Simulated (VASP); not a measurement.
# SrAl2Ge2: relaxation of the atoms with PBE+D3

Slab: SrAl2Ge2, a slab with vacuum.

```
CELL_PARAMETERS angstrom
4.22796 0.00000 0.00000
-2.11398 3.66152 0.00000
0.00000 0.00000 28.09053
ATOMIC_POSITIONS crystal
Al 0.33333 0.66667 0.26699
Al 0.66667 0.33333 0.46705
Al 0.33333 0.66667 0.53295
Al 0.66667 0.33333 0.73301
Ge 0.66667 0.33333 0.29414
Ge 0.33333 0.66667 0.43991
Ge 0.66667 0.33333 0.56009
Ge 0.33333 0.66667 0.70586
Sr 0.00000 0.00000 0.36702
Sr 0.00000 0.00000 0.63298
```

The cell isn't the ideal one: the (0 0 1) slab of SrAl2Ge2, cut from the database cell, not relaxed.

```yaml
Program: VASP 6.6.1
Task: relaxation of the atoms
Functional: PBE
Dispersion: D3
Potentials_or_basis: VASP PAW PBE potentials, release 64 (Al, Ge_d, Sr_sv)
Cutoff: 520 eV
k_mesh: 7 × 7 × 1
Occupations: gaussian, width 0.05 eV
Spin: no spin polarisation
Dipole_correction: yes
Atoms_held_fixed_from_0: "[0, 4, 8, 5, 1]"
Further_INCAR_settings: ALGO = Normal; EDIFF = 1e-06; IBRION = 2; EDIFFG = -0.005; NSW = 60
```

* Energy gained by relaxing: 16.2 meV/atom
* Ionic steps: 12
* Band gap on the k mesh: none (metal or under the smearing width)
* Dispersion energy per atom: -0.156 eV

The path:
| step | energy change (eV) | largest force (eV/Å) | pressure (GPa) |
| --- | --- | --- | --- |
| 1 | 0.0000 | 1.0173 | -0.30 |
| 2 | -0.0782 | 1.0154 | -0.27 |
| 3 | -0.1581 | 1.0127 | -0.18 |
| 4 | -0.1583 | 1.0125 | -0.17 |
| 5 | -0.1583 | 1.0124 | -0.17 |
| 6 | -0.1611 | 1.0132 | -0.16 |
| 7 | -0.1617 | 1.0137 | -0.14 |
| 8 | -0.1617 | 1.0137 | -0.14 |
| 9 | -0.1618 | 1.0131 | -0.15 |
| 10 | -0.1619 | 1.0127 | -0.15 |
| 11 | -0.1619 | 1.0130 | -0.15 |
| 12 | -0.1619 | 1.0130 | -0.15 |

Final structure:
```xyz
10
Lattice="4.2280 0.0000 0.0000 -2.1140 3.6615 0.0000 0.0000 0.0000 28.0905" Properties=species:S:1:pos:R:3 pbc="T T T"
Al    0.0000    2.4410    7.5000
Al    2.1140    1.2205   13.1198
Al    0.0000    2.4410   14.9697
Al    2.1140    1.2205   20.4064
Ge    2.1140    1.2205    8.2625
Ge    0.0000    2.4410   12.3572
Ge    2.1140    1.2205   15.7501
Ge    0.0000    2.4410   20.0131
Sr    0.0000    0.0000   10.3099
Sr    2.1140    3.6615   17.7661
```

Levels at points of the mesh, in eV from the Fermi level:
```
           k point  band 42  band 43  band 44  band 45  band 46  band 47
(0.00, 0.00, 0.00)    -0.21     0.05     0.12     0.12     0.79     1.52
```

It took 17 min on 1 thread of Intel(R) Xeon(R) Platinum 8488C (Sapphire Rapids), with other jobs on the host, peak memory 0.64 GiB.
